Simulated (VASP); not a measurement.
The system is LiOsN2.

```
CELL_PARAMETERS angstrom
-2.33053 2.33053 4.63228
2.33053 -2.33053 4.63228
2.33053 2.33053 -4.63228
ATOMIC_POSITIONS crystal
Os 0.00000 0.00000 0.00000
Os 0.75000 0.25000 0.50000
N 0.66987 0.62500 0.54487
N 0.08013 0.12500 0.45513
N 0.87500 0.33013 0.95513
N 0.37500 0.91987 0.04487
Li 0.50000 0.50000 0.00000
Li 0.25000 0.75000 0.50000
```

The cell comes from a database or a generator and needn't be the stable form of this composition.

```yaml
Program: VASP 6.6.1
Task: single point
Functional: PBE
Potentials_or_basis: VASP PAW PBE potentials, release 64 (Os, N, Li_sv)
Cutoff: 520 eV
k_mesh: 8 × 8 × 8
Occupations: fermi-dirac, width 0.05 eV
Spin: no spin polarisation
```

On this cell: largest force 0.024 eV/Å; band gap on the k mesh none (metal or under the smearing width).

The same run follows on a disturbed copy (atoms moved at random, drawn with an rms of 0.05 Å):

```
CELL_PARAMETERS angstrom
-2.33053 2.33053 4.63228
2.33053 -2.33053 4.63228
2.33053 2.33053 -4.63228
ATOMIC_POSITIONS crystal
Os 0.00601 0.00582 0.00712
Os 0.74925 0.25072 0.50021
N 0.66942 0.61591 0.53707
N 0.07752 0.12129 0.45194
N 0.88165 0.33116 0.95550
N 0.38472 0.92470 0.05644
Li 0.48490 0.49892 0.98768
Li 0.24325 0.75372 0.49928
```

Question: What changes?

Answer: The energy (extrapolated to zero smearing) moves by +8.4 meV/atom; largest force 1.096 eV/Å; band gap on the k mesh none (metal or under the smearing width).

Forces in eV/Å, atoms in the order of the input:
```
Os  -0.535 -0.393 -0.539
Os   0.111  0.356  0.418
N    0.819  0.070  0.725
N   -0.089  0.138  0.136
N    0.269  0.182 -0.297
N   -0.508 -0.622 -0.516
Li  -0.012  0.171  0.035
Li  -0.056  0.097  0.038
```

Run times: of two timed runs behind this (PBE single point; inputs of 8 atoms), the shorter took 4.4 min of wall time and the longer 11 min, on one MPI rank of Intel Xeon 6975P-C (Granite Rapids) or Intel Xeon Platinum 8375C (Ice Lake). Launch command: `mpirun -np 1 vasp_std > vasp.out`. The hosts were shared with other jobs.
